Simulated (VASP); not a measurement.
# Li32O15 (a cell with a defect) in VASP: further runs

Runs on Li32O15 (a cell with a defect). Level: HSE06. Tasks: single point.

Program: VASP 6.6.1. These are calculated values, not measurements. Logs are shortened: lines on timing, memory, paths and dates and some standing lists are left out, and cuts for length are marked.

### Step 1. The cell of the first run

The cell holds a defect, 47 atoms: a = 8.013 Å, b = 8.013 Å, c = 8.013 Å, α = 109.47°, β = 109.47°, γ = 109.47°.

### Step 2. Single point, HSE06

POSCAR reads:

```
Li32O15
1.0
   -4.6262097392      4.6262097392      4.6262097392
    4.6262097392     -4.6262097392      4.6262097392
    4.6262097392      4.6262097392     -4.6262097392
Li O
32 15
Direct
   -0.0002208071     -0.0011634524      0.2499776476
   -0.0006167844      0.2502151084     -0.0012804133
   -0.0000150638      0.4988327010      0.7502468465
    0.0007146561      0.7510294375      0.4992615994
    0.2386240439     -0.0112755906     -0.0113864606
    0.2484288156      0.2505241952      0.7496422995
    0.2509047151      0.5014752356      0.5016198437
    0.2480610570      0.7496171004      0.2500736475
    0.4997216678     -0.0011635847      0.7500618333
    0.5001702030      0.2503278747      0.5114800929
    0.5001073381      0.5124020093      0.2503445996
    0.4999382319      0.7497055876     -0.0013558352
    0.7514626761      0.0013473782      0.5019496386
    0.7608961214      0.2498562522      0.2498008211
    0.7515733147      0.5019996420      0.0013669604
    0.7489384230      0.7506014713      0.7503057784
   -0.0001687524      0.0012125539      0.7499803161
   -0.0001104760      0.2499123660      0.5009018484
    0.0000924319      0.5012559867      0.2502797845
   -0.0004470797      0.7499103334      0.0007230531
    0.2490161794     -0.0006505858      0.4994124921
    0.2383091205      0.2503883514      0.2500575382
    0.2485385653      0.4994071452     -0.0011038088
    0.2506079564      0.7494700669      0.7496527026
    0.4998291521     -0.0119990492      0.2501920988
    0.4998506797      0.2506279614     -0.0116467816
    0.5001395486      0.5014905894      0.7505182187
    0.4997263547      0.7508492511      0.5016386613
    0.7491139713     -0.0011463465     -0.0011662385
    0.7509225061      0.2501080211      0.7506851319
    0.7618808159      0.5121454544      0.5116705998
    0.7515069002      0.7510335689      0.2503623874
   -0.0019866508     -0.0007642130     -0.0008621089
   -0.0001204729      0.2502604197      0.7500996235
    0.0018374128      0.5011820210      0.5010263549
   -0.0000067586      0.7502924875      0.2501518237
    0.2490282682     -0.0006564735      0.7482230588
    0.2490287667      0.2502948473      0.5010795898
    0.2488654647      0.5012581365      0.2502301224
    0.2488626663      0.7480840397     -0.0009530494
    0.4998887792     -0.0008140568      0.5012200038
    0.4999970183      0.5014084226     -0.0008194718
    0.4999584255      0.7502144961      0.7501483239
    0.7509327440     -0.0008092339      0.2500729536
    0.7508347757      0.2502178132     -0.0008765631
    0.7509553006      0.5012645067      0.7520747030
    0.7510336015      0.7524157240      0.5012293165
```

INCAR.step1 reads:

```
PREC     = Accurate       # precision mode
ENCUT    = 520            # plane-wave cutoff, eV
EDIFF    = 1E-5           # SCF threshold, eV
ISMEAR   = 0              # smearing method
SIGMA    = 0.01           # smearing width, eV
LREAL    = Auto         
LASPH    = True           # aspherical terms in the spheres
NELM     = 60             # most SCF steps
ALGO     = Normal         # electronic algorithm
ISIF     = 2              # what is computed and relaxed
LWAVE    = True           # write WAVECAR
LCHARG   = False          # write CHGCAR
NBANDS   = 122            # bands
GGA      = PE             # functional
LUSENCCL = False
```

INCAR.step2 reads:

```
PREC     = Accurate       # precision mode
ENCUT    = 520            # plane-wave cutoff, eV
EDIFF    = 1E-6           # SCF threshold, eV
ISMEAR   = 0              # smearing method
SIGMA    = 0.01           # smearing width, eV
LREAL    = Auto         
LASPH    = True           # aspherical terms in the spheres
NELM     = 60             # most SCF steps
ALGO     = Normal         # electronic algorithm
ISIF     = 2              # what is computed and relaxed
LWAVE    = False          # write WAVECAR
LCHARG   = False          # write CHGCAR
GGA      = PE             # functional
LHFCALC  = True           # exact exchange
HFSCREEN = 0.2079         # screening, 1/A
PRECFOCK = Fast         
NBANDS   = 122            # bands
ISTART   = 1            
LUSENCCL = False
```

KPOINTS reads:

```
Automatic mesh
0
Gamma
  1 1 1
```

Potentials or basis: VASP PAW PBE potentials, release 64 (Li_sv, O).

Command:

```sh
cat potpaw_PBE.64/Li_sv/POTCAR potpaw_PBE.64/O/POTCAR > POTCAR
cp INCAR.step1 INCAR
mpirun -np 1 vasp_gam > vasp.out
cp INCAR.step2 INCAR
mpirun -np 1 vasp_gam > vasp.out
```

OUTCAR:

```text
PREC = Accurate
   ENCUT = 520
   EDIFF = 1E-6
   ISMEAR = 0
   LREAL = Auto
   LASPH = True
   NELM = 60
   ISIF = 2
   GGA = PE
   LHFCALC = True
   HFSCREEN = 0.2079
   PRECFOCK = Fast
   ISTART = 1

 ion  position               nearest neighbor table
   1  1.000  0.999  0.250-  36 1.99  44 2.00  33 2.01  38 2.01  22 2.27  32 2.30  20 2.30  21 2.30
                            29 2.32  18 2.32
   2  0.999  0.250  0.999-  45 1.99  34 1.99  33 2.01  39 2.01  22 2.27  30 2.30  23 2.30  17 2.30
                            29 2.32  19 2.32
   3  1.000  0.499  0.750-  34 1.99  40 2.00  46 2.01  35 2.01  31 2.27  23 2.30  18 2.30  30 2.30
                            24 2.32  20 2.32
   4  0.001  0.751  0.499-  37 1.99  36 1.99  47 2.01  35 2.01  31 2.27  21 2.30  32 2.30  19 2.30
                            17 2.32  24 2.32
   5  0.239  0.989  0.989-  37 1.98  40 1.98  33 1.99  17 2.27  20 2.27  24 2.27  26 2.42  22 2.42
                            25 2.42
   6  0.248  0.251  0.750-  34 1.99  38 1.99  42 2.01  37 2.01  26 2.27  18 2.30  23 2.30  17 2.31
                            27 2.32  21 2.32
   7  0.251  0.501  0.502-  35 1.99  43 1.99  38 2.01  39 2.01  22 2.27  24 2.30  27 2.30  28 2.30
                            18 2.32  19 2.32
   8  0.248  0.750  0.250-  36 1.99  39 1.99  40 2.01  41 2.01  25 2.27  19 2.30  21 2.30  20 2.30
                            23 2.32  28 2.32
   9  0.500  0.999  0.750-  43 1.99  41 2.00  37 2.01  45 2.01  26 2.27  28 2.30  24 2.30  29 2.30
[... 73 lines left out ...]
  46  0.751  0.501  0.752-  10 1.98  31 1.99  20 1.99  15 1.99  27 2.01   3 2.01  16 2.01  30 2.01

  47  0.751  0.752  0.501-  11 1.98  31 1.98  13 1.99  17 1.99  16 2.01  32 2.01   4 2.01  28 2.01

  LATTYP: Found a body centered cubic cell.
 ALAT       =     9.2524194784

  Lattice vectors:

 A1 = (  -4.6262097392,   4.6262097392,   4.6262097392)
 A2 = (   4.6262097392,  -4.6262097392,   4.6262097392)
 A3 = (   4.6262097392,   4.6262097392,  -4.6262097392)

Analysis of symmetry for initial positions (statically):
=====================================================================
 Subroutine PRICEL returns:
 Original cell was already a primitive cell.

 Routine SETGRP: Setting up the symmetry group for a
 body centered cubic supercell.

 Subroutine GETGRP returns: Found  1 space group operations
 (whereof  1 operations were pure point group operations)
 out of a pool of 48 trial point group operations.

The static configuration has the point symmetry C_1 .

Analysis of symmetry for dynamics (positions and initial velocities):
=====================================================================
 Subroutine PRICEL returns:
 Original cell was already a primitive cell.

 Routine SETGRP: Setting up the symmetry group for a
 body centered cubic supercell.

 Subroutine GETGRP returns: Found  1 space group operations
 (whereof  1 operations were pure point group operations)
 out of a pool of 48 trial point group operations.

The dynamic configuration has the point symmetry C_1 .

 Subroutine INISYM returns: Found  1 space group operations
 (whereof  1 operations are pure point group operations),
 and found     1 'primitive' translations

----------------------------------------------------------------------------------------

                                     Primitive cell

  volume of cell :     396.0372

  direct lattice vectors                    reciprocal lattice vectors
    -4.626209739  4.626209739  4.626209739     0.000000000  0.108079838  0.108079838
     4.626209739 -4.626209739  4.626209739     0.108079838  0.000000000  0.108079838
     4.626209739  4.626209739 -4.626209739     0.108079838  0.108079838  0.000000000

  length of vectors
     8.012830315  8.012830315  8.012830315     0.152847973  0.152847973  0.152847973

  position of ions in fractional coordinates (direct lattice)
     0.999779193  0.998836548  0.249977648
     0.999383216  0.250215108  0.998719587
     0.999984936  0.498832701  0.750246846
     0.000714656  0.751029438  0.499261599
[... 40 lines left out ...]
     AMIX     =   0.40;   BMIX     =  1.00
     AMIX_MAG =   1.60;   BMIX_MAG =  1.00
  volume/ion in A,a.u.               =       8.43        56.86
  Fermi-wavevector in a.u.,A,eV,Ry     =   1.272527  2.404728 22.032270  1.619326
  Thomas-Fermi vector in A             =   2.405401
   LORBIT       =      0    0 simple, 1 ext, 2 COOP (PROOUT), +10 PAW based schemes
   GGA     = PE    functional components
   LHFCALC =     T    Hartree Fock is set to
   PRECFOCK=fast      Normal, Fast or Accurate (Low or Medium for compatibility)
   ENCUT4O =  -1.0   cutoff for four orbital integrals eV
   NKREDX  =     1    reduce k-point grid by
   NKREDY  =     1    reduce k-point grid by
   NKREDZ  =     1    reduce k-point grid by
   AEXX    =    0.2500 exact exchange contribution
   HFSCREEN=    0.2079 screening length (either q_TF or 0.3 A-1)
   HFSCREENC=   0.2079 screening length for correlation (either q_TF or 0.3 A-1)
   ENCUTFOCK=  -1.0 apply spherical cutoff to Coloumb kernel
   IVDW    =     0    specifies the selected vdW correction
   LEPSILON=     F    determine dielectric tensor
   LRPA    =     F    only Hartree local field effects (RPA)
 non-spin polarized calculation
 Gauss-broadening in eV      SIGMA  =   0.01
  energy-cutoff  :      520.00
  volume of cell :      396.04
 maximum number of plane-waves:      5321
 NGX is ok and might be reduce to    60
  NGX = 30; NGY = 30; NGZ = 30

 number of electron     186.0000060 magnetization

 Free energy of the ion-electron system (eV)
  ---------------------------------------------------
  ext. energy  EPLUGINS =         0.00000000
  ---------------------------------------------------
  free energy    TOTEN  =      -253.84968870 eV

  energy without entropy =     -253.84968870  energy(sigma->0) =     -253.84968870

 E-fermi :   3.2400     XC(G=0):  -7.9570

 val. band max:        3.1129155171   @ k =   0.0000   0.0000   0.0000
 cond. band min:       6.5528269413   @ k =   0.0000   0.0000   0.0000
 fundamental gap:      3.4399114242
 Fermi energy:         3.2399991444

 k-point     1 :       0.0000    0.0000    0.0000
  band No.  band energies     occupation
      1     -45.5631      2.00000
      2     -45.4500      2.00000
      3     -45.4491      2.00000
      4     -45.4476      2.00000
      5     -45.4458      2.00000
      6     -45.4453      2.00000
[... 97 lines left out ...]
    104       9.5989      0.00000
    105       9.5990      0.00000
 [bands above 105 left out]

------------------------ aborting loop because EDIFF is reached ----------------------------------------

  FORCE on cell =-STRESS in cart. coord.  units (eV):
  Direction    XX          YY          ZZ          XY          YZ          ZX
  --------------------------------------------------------------------------------------
  -------------------------------------------------------------------------------------
  Total       -4.7001763     -4.6840284     -4.6844112     -0.0059504     -0.0286113      0.0106164
  in kB      -19.0146696    -18.9493430    -18.9508915     -0.0240723     -0.1157477      0.0429489
  external PRESSURE =     -18.9716347 kB  Pullay stress =       0.0000000 kB

 VOLUME and BASIS-vectors are now :
 -----------------------------------------------------------------------------
  energy-cutoff  :      520.00
  volume of cell :      396.04
      direct lattice vectors                 reciprocal lattice vectors
    -4.626209739  4.626209739  4.626209739     0.000000000  0.108079838  0.108079838
     4.626209739 -4.626209739  4.626209739     0.108079838  0.000000000  0.108079838
     4.626209739  4.626209739 -4.626209739     0.108079838  0.108079838  0.000000000

 POSITION                                       TOTAL-FORCE (eV/Angst)
 -----------------------------------------------------------------------------------
      1.15209      1.16081      8.08957        -0.002065      0.006534     -0.008893
      1.15448      8.08610      1.16062        -0.003603     -0.008237      0.008722
      1.15236      5.78923      3.46305        -0.002453      0.010280     -0.005447
      5.78080     -1.16142      1.16804        -0.003566     -0.006436      0.004412
      8.04366      1.10341      1.10444        -0.016166     -0.014069     -0.017453
      3.47770      3.45831     -1.15974         0.000896     -0.004788     -0.004653
[... 39 lines left out ...]
      2.32413      4.63438      2.31378         0.020717      0.022597      0.000786
      2.32519      2.31240      4.63648         0.022035      0.001385      0.025594
 -----------------------------------------------------------------------------------
    total drift:                                0.050094     -0.014831     -0.000743

  FREE ENERGIE OF THE ION-ELECTRON SYSTEM (eV)
  ---------------------------------------------------
  free  energy   TOTEN  =      -253.8496886962 eV

  energy  without entropy=     -253.8496886962  energy(sigma->0) =     -253.84968870
```

Run time: 1.8 min. Hardware: 1 × NVIDIA H100 80GB with 1 thread of AMD EPYC 7R13 (Zen 3), shared host; peak memory 1.4 GiB.

Results:

- Free energy: -253.8497 eV
- Largest force: 0.035 eV/Å
- Band gap on the k mesh: 3.44 eV

Forces on the atoms (eV/Å):
```
Li  -0.002  0.007 -0.009
Li  -0.004 -0.008  0.009
Li  -0.002  0.010 -0.005
Li  -0.004 -0.006  0.004
Li  -0.016 -0.014 -0.017
Li   0.001 -0.005 -0.005
Li   0.006  0.004  0.008
Li   0.001 -0.001 -0.002
Li  -0.008  0.006 -0.004
Li   0.018  0.019 -0.020
Li   0.010 -0.013  0.010
Li  -0.007 -0.006  0.006
Li   0.002  0.004  0.004
Li  -0.016  0.021  0.023
Li   0.002  0.004  0.005
Li   0.010 -0.007 -0.006
Li   0.008 -0.012  0.008
Li   0.007  0.011 -0.004
Li   0.006 -0.007  0.010
Li   0.004  0.008 -0.010
Li  -0.004 -0.006 -0.009
Li   0.012 -0.014 -0.016
Li  -0.004 -0.010 -0.006
Li  -0.005  0.005  0.006
Li  -0.016  0.012 -0.012
Li  -0.016 -0.011  0.013
Li   0.009 -0.008  0.007
Li   0.002  0.004 -0.004
Li  -0.007 -0.007 -0.007
Li  -0.004  0.006  0.008
Li   0.018  0.017  0.011
Li  -0.004  0.004  0.008
O    0.001 -0.024 -0.020
O   -0.004  0.004 -0.004
O   -0.001  0.022  0.019
O   -0.001  0.000  0.001
O   -0.021 -0.023  0.000
O    0.022 -0.001 -0.025
O    0.021 -0.026  0.000
O   -0.020 -0.002 -0.022
O    0.003  0.021 -0.020
O    0.001 -0.023  0.023
O   -0.001  0.000 -0.003
O   -0.019  0.022  0.000
O   -0.019  0.001  0.019
O    0.021  0.023  0.001
O    0.022  0.001  0.026
```

Caveat: the k points lie up to 0.96 Å⁻¹ apart, too coarse for converged energies, forces and pressures; the cutoff is under 1.25 times the usual one of these potentials, so pressure, stress and relaxed cells hold a basis-set (Pulay) error; the PAW data sets were made with another functional, which shifts forces and pressure a little.

### Step 3. Single point, HSE06

POSCAR reads:

```
Li32O15
1.0
   -4.6262097392      4.6262097392      4.6262097392
    4.6262097392     -4.6262097392      4.6262097392
    4.6262097392      4.6262097392     -4.6262097392
Li O
32 15
Direct
   -0.0034449163     -0.0073633337      0.2491134229
   -0.0034079171      0.2484063407     -0.0067239187
    0.0019828528      0.4953483916      0.7518746682
    0.0020184786      0.7511532090      0.4959561509
    0.2103536357     -0.0405182478     -0.0398686731
    0.2434915922      0.2483772365      0.7464396971
    0.2524261618      0.5042354180      0.5048597383
    0.2435057045      0.7457796081      0.2490511782
    0.4992211115     -0.0073794400      0.7464629013
    0.4992409876      0.2484048481      0.5379341882
    0.4992151063      0.5371723376      0.2490205132
    0.4992773281      0.7458126452     -0.0066513622
    0.7550637758      0.0015679319      0.5047832396
    0.7881615034      0.2483455169      0.2490093307
    0.7550564812      0.5041801562      0.0021575126
    0.7461524872      0.7510982378      0.7518457534
   -0.0033634423      0.0015886620      0.7464589955
    0.0019530529      0.2484480217      0.5049095290
    0.0018824735      0.5041958195      0.2489821027
   -0.0032997811      0.7458702417      0.0023167594
    0.2434739860     -0.0073856239      0.4959427989
    0.2103158617      0.2483147801      0.2490112727
    0.2434951350      0.4953279637     -0.0067329206
    0.2524451389      0.7457842824      0.7464912376
    0.4992404400     -0.0403449606      0.2490081020
    0.4992755033      0.2483731730     -0.0397565102
    0.4992163035      0.5042151738      0.7517826370
    0.4992716954      0.7511377462      0.5049101944
    0.7461199668     -0.0073906759     -0.0067109095
    0.7550403165      0.2483462856      0.7517373872
    0.7881788144      0.5372974246      0.5379719667
    0.7550327706      0.7510548959      0.2489887672
    0.0021652013     -0.0001469813      0.0004963354
   -0.0007308762      0.2483984163      0.7490798415
   -0.0037617488      0.4968882871      0.4975580714
   -0.0007236484      0.7484269330      0.2490530618
    0.2507045563     -0.0001432138      0.7519593723
    0.2507520997      0.2484471660      0.4975971853
    0.2507764258      0.4969165860      0.2491222157
    0.2506847823      0.7512888850      0.0005187446
    0.4992869688     -0.0001022866      0.4975820150
    0.4992559028      0.4969065394      0.0005337397
    0.4992526547      0.7484471504      0.7491190773
    0.7478240489     -0.0001291641      0.2490907517
    0.7478413974      0.2484678211      0.0005513372
    0.7477332379      0.4969101036      0.7460569223
    0.7477251328      0.7453313704      0.4975191363
```

INCAR.step1 reads:

```
SYSTEM = Li32O15
ALGO = Normal
EDIFF = 1E-5
ENCUT = 520
GGA = PE
ISIF = 2
ISMEAR = 0
LASPH = .TRUE.
LCHARG = .FALSE.
LREAL = Auto
LUSENCCL = .FALSE.
LWAVE = .TRUE.
NBANDS = 122
NELECT = 184.0
NELM = 60
PREC = Accurate
SIGMA = 0.01
```

INCAR.step2 reads:

```
SYSTEM = Li32O15
ALGO = Normal
EDIFF = 1E-7
ENCUT = 520
GGA = PE
HFSCREEN = 0.2079
ISIF = 2
ISMEAR = 0
ISTART = 1
LASPH = .TRUE.
LCHARG = .FALSE.
LHFCALC = .TRUE.
LREAL = Auto
LUSENCCL = .FALSE.
LWAVE = .FALSE.
NBANDS = 122
NELECT = 184.0
NELM = 60
PREC = Accurate
PRECFOCK = Fast
SIGMA = 0.01
```

KPOINTS reads:

```
k-points
0
G
  1 1 1
  0 0 0
```

Potentials or basis: VASP PAW PBE potentials, release 64 (Li_sv, O).

Command:

```sh
cat potpaw_PBE.64/Li_sv/POTCAR potpaw_PBE.64/O/POTCAR > POTCAR
cp INCAR.step1 INCAR
mpirun -np 1 vasp_gam > vasp.out
cp INCAR.step2 INCAR
mpirun -np 1 vasp_gam > vasp.out
```

Run time: 2.5 min. Hardware: 1 × NVIDIA H100 80GB with 1 thread of AMD EPYC 7R13 (Zen 3), shared host; peak memory 1.4 GiB.

Results (log left out):

```
Free energy   : -260.6563 eV
Largest force : 0.069 eV/Å
```

Forces on the atoms (eV/Å):
```
Li  -0.001  0.004 -0.005
Li   0.000 -0.004  0.003
Li  -0.002  0.002 -0.002
Li   0.001 -0.003  0.000
Li  -0.034 -0.038 -0.037
Li  -0.001 -0.008  0.000
Li   0.008  0.000 -0.002
Li  -0.004  0.003 -0.008
Li  -0.009  0.000  0.001
Li   0.037  0.037 -0.035
Li   0.041 -0.038  0.040
Li  -0.009  0.003 -0.003
Li  -0.003  0.011 -0.004
Li  -0.032  0.037  0.039
Li  -0.002  0.000  0.010
Li   0.003 -0.004  0.000
Li  -0.007 -0.011 -0.005
Li   0.001  0.005  0.001
Li   0.000  0.002  0.007
Li  -0.005 -0.003 -0.010
Li  -0.001 -0.003 -0.004
Li   0.038 -0.036 -0.036
Li  -0.001 -0.004 -0.004
Li  -0.011 -0.005 -0.005
Li  -0.034  0.040 -0.039
Li  -0.035 -0.037  0.039
Li   0.006 -0.002  0.001
Li   0.003  0.002  0.000
Li  -0.008 -0.002  0.000
Li  -0.001  0.003  0.004
Li   0.038  0.038  0.039
Li   0.002  0.005  0.002
O   -0.002  0.010  0.009
O    0.000  0.001  0.001
O   -0.002 -0.002  0.000
O    0.000  0.000  0.002
O    0.011  0.014 -0.002
O   -0.007  0.000  0.003
O   -0.005  0.000  0.000
O    0.009  0.000  0.012
O   -0.002 -0.009  0.007
O   -0.001  0.005 -0.004
O    0.003  0.000  0.001
O    0.008 -0.014 -0.003
O    0.006  0.000 -0.014
O    0.000  0.001 -0.001
O    0.002 -0.001  0.003
```

Levels at points of the mesh, in eV from the Fermi level:
```tsv
k point	band 89	band 90	band 91	band 92	band 93	band 94	band 95	band 96
(0.00, 0.00, 0.00)	-0.47	-0.15	-0.15	-0.15	4.04	6.56	6.79	6.79
```

Caveat: the k points lie up to 0.96 Å⁻¹ apart, too coarse for converged energies, forces and pressures; the cell carries a net charge on a neutralising background, which shifts energy and pressure; the cell is charged against a uniform background, so pressure and absolute levels hang on convention; the cutoff is under 1.25 times the usual one of these potentials, so pressure, stress and relaxed cells hold a basis-set (Pulay) error; the PAW data sets were made with another functional, which shifts forces and pressure a little.
